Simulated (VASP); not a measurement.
# YSe (I4/mmm) in VASP: notebook

The runs below take YSe through single point, with r2SCAN.

Program: VASP 6.6.1. These are calculated values, not measurements. Logs are shortened: lines on timing, memory, paths and dates and some standing lists are left out, and cuts for length are marked.

## 1. The cell of the first run

It takes space group I4/mmm (No. 139, tetragonal). Conventional cell: a = 4.127 Å, b = 4.127 Å, c = 5.750 Å, α = 90.00°, β = 90.00°, γ = 90.00°. Y (site symmetry 4/mmm) has 6 Se at 2.88 to 2.92 Å within 3.8 Å. Se (site symmetry 4/mmm) has 6 Y at 2.88 to 2.92 Å within 3.8 Å.

## 2. Single point, r2SCAN (strain +0.015 along x and y, +0.000 along z)

Input file POSCAR:

```
YSe
1.0
    0.0000000000      2.9181250000      2.8750000000
    2.9181250000      0.0000000000      2.8750000000
    2.9181250000      2.9181250000      0.0000000000
Y Se
1 1
Direct
    0.0000000000      0.0000000000      0.0000000000
    0.5000000000      0.5000000000      0.5000000000
```

Input file INCAR.step1:

```
SYSTEM = YSe
PREC = Accurate
ENCUT = 520
ISMEAR = 0
SIGMA = 0.15
LREAL = .FALSE.
LASPH = .TRUE.
NELM = 80
NBANDS = 16
GGA = PE
ALGO = Normal
EDIFF = 1E-4
LWAVE = .TRUE.
LCHARG = .FALSE.
```

Input file INCAR.step2:

```
SYSTEM = YSe
PREC = Accurate
ENCUT = 520
EDIFF = 1E-7
ISMEAR = 0
SIGMA = 0.15
LREAL = .FALSE.
LASPH = .TRUE.
NELM = 80
ALGO = Normal
ISIF = 2
LWAVE = .FALSE.
LCHARG = .FALSE.
METAGGA = R2SCAN
LMIXTAU = .TRUE.
NBANDS = 16
ISTART = 1
```

Input file KPOINTS:

```
regular mesh
0
G
  14 14 14
  0 0 0
```

Potentials or basis: VASP PAW PBE potentials, release 64 (Y_sv, Se).

Launch:

```bash
$ cat potpaw_PBE.64/Y_sv/POTCAR potpaw_PBE.64/Se/POTCAR > POTCAR
$ cp INCAR.step1 INCAR
$ mpirun -np 1 vasp_std > vasp.out
$ cp INCAR.step2 INCAR
$ mpirun -np 1 vasp_std > vasp.out
```

OUTCAR:

```text
SYSTEM = YSe
   PREC = Accurate
   ENCUT = 520
   EDIFF = 1E-7
   ISMEAR = 0
   LREAL = .FALSE.
   LASPH = .TRUE.
   NELM = 80
   ISIF = 2
   METAGGA = R2SCAN
   ISTART = 1

 ion  position               nearest neighbor table
   1  0.000  0.000  0.000-   2 2.88   2 2.88   2 2.92   2 2.92   2 2.92   2 2.92
   2  0.500  0.500  0.500-   1 2.88   1 2.88   1 2.92   1 2.92   1 2.92   1 2.92

  LATTYP: Found a body centered tetragonal cell.
 ALAT       =     4.1268519517
 C/A-ratio  =     1.3933138546

  Lattice vectors:

 A1 = (   0.0000000000,  -2.9181250000,  -2.8750000000)
 A2 = (   0.0000000000,   2.9181250000,  -2.8750000000)
 A3 = (   2.9181250000,   0.0000000000,   2.8750000000)

Analysis of symmetry for initial positions (statically):
=====================================================================
 Subroutine PRICEL returns:
 Original cell was already a primitive cell.

 Routine SETGRP: Setting up the symmetry group for a
 body centered tetragonal supercell.

 Subroutine GETGRP returns: Found 16 space group operations
 (whereof 16 operations were pure point group operations)
 out of a pool of 16 trial point group operations.

The static configuration has the point symmetry D_4h.

Analysis of symmetry for dynamics (positions and initial velocities):
=====================================================================
 Subroutine PRICEL returns:
 Original cell was already a primitive cell.

 Routine SETGRP: Setting up the symmetry group for a
 body centered tetragonal supercell.

 Subroutine GETGRP returns: Found 16 space group operations
 (whereof 16 operations were pure point group operations)
 out of a pool of 16 trial point group operations.

The dynamic configuration has the point symmetry D_4h.

 Subroutine INISYM returns: Found 16 space group operations
 (whereof 16 operations are pure point group operations),
 and found     1 'primitive' translations

----------------------------------------------------------------------------------------

                                     Primitive cell

  volume of cell :      48.9639

  direct lattice vectors                    reciprocal lattice vectors
     0.000000000  2.918125000  2.875000000    -0.171342900  0.171342900  0.173913043
     2.918125000  0.000000000  2.875000000     0.171342900 -0.171342900  0.173913043
     2.918125000  2.918125000  0.000000000     0.171342900  0.171342900 -0.173913043

  length of vectors
     4.096471471  4.096471471  4.126851952     0.298265864  0.298265864  0.298265864

  position of ions in fractional coordinates (direct lattice)
     0.000000000  0.000000000  0.000000000
     0.500000000  0.500000000  0.500000000

  ion indices of the primitive-cell ions
   primitive index   ion index
                 1           1
                 2           2

----------------------------------------------------------------------------------------

 KPOINTS: regular mesh

Automatic generation of k-mesh.
 Grid dimensions read from file:
 generate k-points for:   14   14   14

 Generating k-lattice:

  Cartesian coordinates                     Fractional coordinates (reciprocal lattice)
    -0.012238779  0.012238779  0.012422360     0.071428571  0.000000000  0.000000000
     0.012238779 -0.012238779  0.012422360     0.000000000  0.071428571  0.000000000
     0.012238779  0.012238779 -0.012422360    -0.000000000 -0.000000000  0.071428571

  Length of vectors
     0.021304705  0.021304705  0.021304705

  Shift w.r.t. Gamma in fractional coordinates (k-lattice)
     0.000000000  0.000000000  0.000000000

 Subroutine IBZKPT returns following result:
 ===========================================

 Found    244 irreducible k-points:

 Following reciprocal coordinates:
            Coordinates               Weight
  0.000000  0.000000  0.000000      1.000000
  0.071429  0.000000  0.000000      8.000000
  0.142857  0.000000  0.000000      8.000000
  0.214286  0.000000  0.000000      8.000000
  0.285714 -0.000000  0.000000      8.000000
  0.357143 -0.000000  0.000000      8.000000
[... 16 lines left out ...]
  0.214286  0.142857  0.000000      8.000000
  0.285714  0.142857  0.000000      8.000000
 [... further k-points ...]
   k-points           NKPTS =    244   k-points in BZ     NKDIM =    244   number of bands    NBANDS=     16
   number of dos      NEDOS =    301   number of ions     NIONS =      2
   total plane-waves  NPLWV =  28800
   dimension x,y,z NGX =    30 NGY =   30 NGZ =   32
   dimension x,y,z NGXF=    60 NGYF=   60 NGZF=   64
   ions per type =               1   1
   NGX,Y,Z   is equivalent  to a cutoff of  12.17, 12.17, 12.89 a.u.
   NGXF,Y,Z  is equivalent  to a cutoff of  24.35, 24.35, 25.78 a.u.
 SYSTEM =  YSe
   PREC   = accura    normal or accurate (medium, high low for compatibility)
   ISTART =      1    job   : 0-new  1-cont  2-samecut
   ICHARG =      0    charge: 1-file 2-atom 10-const
   ISPIN  =      1    spin polarized calculation?
   LNONCOLLINEAR =      F non collinear calculations
   LSORBIT =      F    spin-orbit coupling
   LASPH  =      T    aspherical Exc in radial PAW
   ENCUT  =  520.0 eV  38.22 Ry    6.18 a.u.   7.62  7.62  7.67*2*pi/ulx,y,z
   NELM   =     80;   NELMIN=  2; NELMDL=  0     # of ELM steps
   EDIFF  = 0.1E-06   stopping-criterion for ELM
   LREAL  =      F    real-space projection
   EDIFFG = 0.1E-05   stopping-criterion for IOM
   NSW    =      0    number of steps for IOM
   IBRION =     -1    ionic relax: 0-MD 1-quasi-New 2-CG
   NFREE  =      0    steps in history (QN), initial steepest desc. (CG)
   ISIF   =      2    stress and relaxation
   ISYM   =      2    0-nonsym 1-usesym 2-fastsym
   POTIM  = 0.5000    time-step for ionic-motion
   TEBEG  =    0.0;   TEEND  =   0.0 temperature during run
   PSTRESS=    0.0 pullay stress
   NELECT =      17.0000    total number of electrons
   NUPDOWN=      -1.0000    fix difference up-down
   EMIN   =  10.00;   EMAX   =-10.00  energy-range for DOS
   EFERMI =   0.00;   METHOD = LEGACY
   ISMEAR =     0;   SIGMA  =   0.15  broadening in eV -4-tet -1-fermi 0-gaus
   EFERMI_NEDOS =   21; number of points for ismear=-14 and -15
   IALGO  =     38    algorithm
   IMIX   =      4    mixing-type and parameters
     AMIX     =   0.40;   BMIX     =  1.00
     AMIX_MAG =   1.60;   BMIX_MAG =  1.00
  volume/ion in A,a.u.               =      24.48       165.21
  Fermi-wavevector in a.u.,A,eV,Ry     =   1.150622  2.174360 18.013168  1.323931
  Thomas-Fermi vector in A             =   2.287285
   LORBIT       =      0    0 simple, 1 ext, 2 COOP (PROOUT), +10 PAW based schemes
   METAGGA = R2SCAN    functional components
   LHFCALC =     F    Hartree Fock is set to
   AEXX    =    0.0000 exact exchange contribution
   IVDW    =     0    specifies the selected vdW correction
   LEPSILON=     F    determine dielectric tensor
   LRPA    =     F    only Hartree local field effects (RPA)
 non-spin polarized calculation
 Gauss-broadening in eV      SIGMA  =   0.15
  energy-cutoff  :      520.00
  volume of cell :       48.96
 maximum number of plane-waves:      1339
   NGX = 15   NGY = 15   NGZ = 15

 number of electron      17.0000000 magnetization

 Free energy of the ion-electron system (eV)
  ---------------------------------------------------
  ext. energy  EPLUGINS =         0.00000000
  ---------------------------------------------------
  free energy    TOTEN  =       -38.62168672 eV

  energy without entropy =      -38.60922070  energy(sigma->0) =      -38.61545371

 E-fermi :   6.0125     XC(G=0): -10.5194

 val. band max:        6.0125106302   @ k =  -0.3571   0.0714   0.3571
 cond. band min:       6.0136971960   @ k =  -0.1429   0.0714   0.0000
 fundamental gap:      0.0011865658
 Fermi energy:         6.0125466657

 k-point     1 :       0.0000    0.0000    0.0000
  band No.  band energies     occupation
      1     -39.5456      2.00000
      2     -18.8475      2.00000
      3     -18.8475      2.00000
      4     -18.8452      2.00000
      5      -9.9244      2.00000
      6       2.4576      2.00000
[... 8 lines left out ...]
     15      12.4907      0.00000
     16      17.5966      0.00000

 k-point     2 :       0.0714    0.0000    0.0000
  band No.  band energies     occupation
      1     -39.5450      2.00000
      2     -18.8595      2.00000
      3     -18.8483      2.00000
      4     -18.8465      2.00000
      5      -9.8804      2.00000
      6       2.1498      2.00000
[... 8 lines left out ...]
     15      12.6894      0.00000
     16      17.0595      0.00000

 k-point     3 :       0.1429    0.0000    0.0000
  band No.  band energies     occupation
      1     -39.5431      2.00000
      2     -18.8949      2.00000
      3     -18.8508      2.00000
      4     -18.8482      2.00000
      5      -9.7553      2.00000
      6       1.4408      2.00000
[... 8 lines left out ...]
     15      13.1784      0.00000
     16      16.0310      0.00000

 k-point     4 :       0.2143    0.0000    0.0000
  band No.  band energies     occupation
      1     -39.5403      2.00000
      2     -18.9452      2.00000
      3     -18.8543      2.00000
      4     -18.8506      2.00000
      5      -9.5688      2.00000
      6       0.6428      2.00000
[... 8 lines left out ...]
     15      13.4415      0.00000
     16      15.4331      0.00000

 k-point     5 :       0.2857   -0.0000    0.0000
  band No.  band energies     occupation
      1     -39.5373      2.00000
      2     -18.9998      2.00000
      3     -18.8583      2.00000
      4     -18.8533      2.00000
      5      -9.3523      2.00000
      6      -0.0905      2.00000
[... 8 lines left out ...]
     15      13.2166      0.00000
     16      14.2264      0.00000

 k-point     6 :       0.3571   -0.0000    0.0000
  band No.  band energies     occupation
      1     -39.5345      2.00000
      2     -19.0481      2.00000
      3     -18.8618      2.00000
      4     -18.8556      2.00000
      5      -9.1469      2.00000
      6      -0.6761      2.00000
[... 8 lines left out ...]
     15      13.1071      0.00000
     16      13.2242      0.00000

 k-point     7 :       0.4286    0.0000    0.0000
  band No.  band energies     occupation
      1     -39.5326      2.00000
      2     -19.0810      2.00000
      3     -18.8642      2.00000
      4     -18.8573      2.00000
      5      -8.9976      2.00000
      6      -1.0554      2.00000
[... 8 lines left out ...]
     15      12.1811      0.00000
     16      12.3550      0.00000

 k-point     8 :       0.5000    0.0000    0.0000
  band No.  band energies     occupation
      1     -39.5319      2.00000
      2     -19.0926      2.00000
      3     -18.8651      2.00000
      4     -18.8579      2.00000
      5      -8.9427      2.00000
      6      -1.1872      2.00000
[... 8 lines left out ...]
     15      11.6774      0.00000
     16      11.7409      0.00000

 k-point     9 :       0.0714    0.0714    0.0000
  band No.  band energies     occupation
      1     -39.5447      2.00000
      2     -18.8578      2.00000
      3     -18.8510      2.00000
      4     -18.8510      2.00000
      5      -9.8632      2.00000
      6       1.9501      2.00000
[... 8 lines left out ...]
     15      12.7626      0.00000
     16      17.0171      0.00000
[... 172 lines left out ...]
 k-point    19 :      -0.2143    0.0714    0.0000
  band No.  band energies     occupation
      1     -39.5389      2.00000
      2     -18.9621      2.00000
      3     -18.8629      2.00000
      4     -18.8521      2.00000
      5      -9.4875      2.00000
      6       0.3266      2.00000
[... 8 lines left out ...]
     15      13.4123      0.00000
     16      14.4053      0.00000

 k-point    20 :      -0.1429    0.0714    0.0000
  band No.  band energies     occupation
      1     -39.5417      2.00000
      2     -18.9127      2.00000
      3     -18.8584      2.00000
      4     -18.8489      2.00000
      5      -9.6761      2.00000
      6       1.0245      2.00000
[... 8 lines left out ...]
     15      13.4631      0.00000
     16      15.0413      0.00000

 k-point    21 :      -0.0714    0.0714    0.0000
  band No.  band energies     occupation
      1     -39.5439      2.00000
      2     -18.8761      2.00000
      3     -18.8523      2.00000
      4     -18.8476      2.00000
      5      -9.8146      2.00000
      6       1.6919      2.00000
[... 8 lines left out ...]
     15      12.9869      0.00000
     16      16.1428      0.00000

 k-point    22 :       0.1429    0.1429    0.0000
  band No.  band energies     occupation
      1     -39.5421      2.00000
      2     -18.8908      2.00000
      3     -18.8610      2.00000
      4     -18.8610      2.00000
      5      -9.7053      2.00000
      6       1.0009      2.00000
[... 8 lines left out ...]
     15      13.4742      0.00000
     16      15.8480      0.00000

 k-point    23 :       0.2143    0.1429    0.0000
  band No.  band energies     occupation
      1     -39.5400      2.00000
      2     -18.9230      2.00000
      3     -18.8673      2.00000
      4     -18.8635      2.00000
      5      -9.5849      2.00000
      6       0.5323      2.00000
[... 8 lines left out ...]
     15      13.8741      0.00000
     16      14.9215      0.00000

 k-point    24 :       0.2857    0.1429    0.0000
  band No.  band energies     occupation
      1     -39.5373      2.00000
      2     -18.9675      2.00000
      3     -18.8728      2.00000
      4     -18.8652      2.00000
      5      -9.4252      2.00000
      6       0.0726      2.00000
[... 8 lines left out ...]
     15      13.5057      0.00000
     16      14.4145      0.00000

 [... further k-points ...]

------------------------ aborting loop because EDIFF is reached ----------------------------------------

  FORCE on cell =-STRESS in cart. coord.  units (eV):
  Direction    XX          YY          ZZ          XY          YZ          ZX
  --------------------------------------------------------------------------------------
  -------------------------------------------------------------------------------------
  Total       -0.8420371     -0.8420371     -0.0818142      0.0000000      0.0000000     -0.0000000
  in kB      -27.5528271    -27.5528271     -2.6770940      0.0000000      0.0000000     -0.0000000
  external PRESSURE =     -19.2609161 kB  Pullay stress =       0.0000000 kB

 VOLUME and BASIS-vectors are now :
 -----------------------------------------------------------------------------
  energy-cutoff  :      520.00
  volume of cell :       48.96
      direct lattice vectors                 reciprocal lattice vectors
     0.000000000  2.918125000  2.875000000    -0.171342900  0.171342900  0.173913043
     2.918125000  0.000000000  2.875000000     0.171342900 -0.171342900  0.173913043
     2.918125000  2.918125000  0.000000000     0.171342900  0.171342900 -0.173913043

 POSITION                                       TOTAL-FORCE (eV/Angst)
 -----------------------------------------------------------------------------------
      0.00000      0.00000      0.00000         0.000000     -0.000000      0.000000
      2.91812      2.91812      2.87500        -0.000000      0.000000     -0.000000
 -----------------------------------------------------------------------------------
    total drift:                               -0.000000      0.000000      0.000000

  FREE ENERGIE OF THE ION-ELECTRON SYSTEM (eV)
  ---------------------------------------------------
  free  energy   TOTEN  =       -38.6216867158 eV

  energy  without entropy=      -38.6092207025  energy(sigma->0) =      -38.61545371
```

It took 17 min on 1 thread of Intel Xeon Platinum 8375C at 2.90GHz (Ice Lake), shared host; peak memory 0.36 GiB.

Results:

* Free energy: -38.6217 eV
* Pressure: -1.9 GPa
* Band gap on the k mesh: zero (an odd number of electrons rules out a gap without spin polarisation)

Stress tensor (GPa, compression positive):
```
-2.76  0.00  0.00
 0.00 -2.76  0.00
 0.00  0.00 -0.27
```

Levels at points of the mesh, in eV from the Fermi level:
```tsv
k point	band 7	band 8	band 9	band 10	band 11	band 12
(0.00, 0.00, 0.00)	-3.55	-3.53	-0.25	-0.25	-0.12	0.53
(0.50, 0.00, 0.00)	-5.28	-5.27	1.74	2.22	2.27	2.32
(0.50, 0.50, 0.00)	-4.45	-4.45	-2.10	1.66	2.53	3.07
(0.50, 0.00, 0.50)	-4.39	-4.39	-2.10	1.60	2.57	3.03
```

Caveat: the cell differs from its parent crystal (strain +0.015 along x and y, +0.000 along z); the PAW data sets were made with another functional, which shifts forces and pressure a little; an odd number of electrons without spin polarisation forces a metal; a magnetic or distorted state may lie lower.

(Part 1 of 2 ends here.)
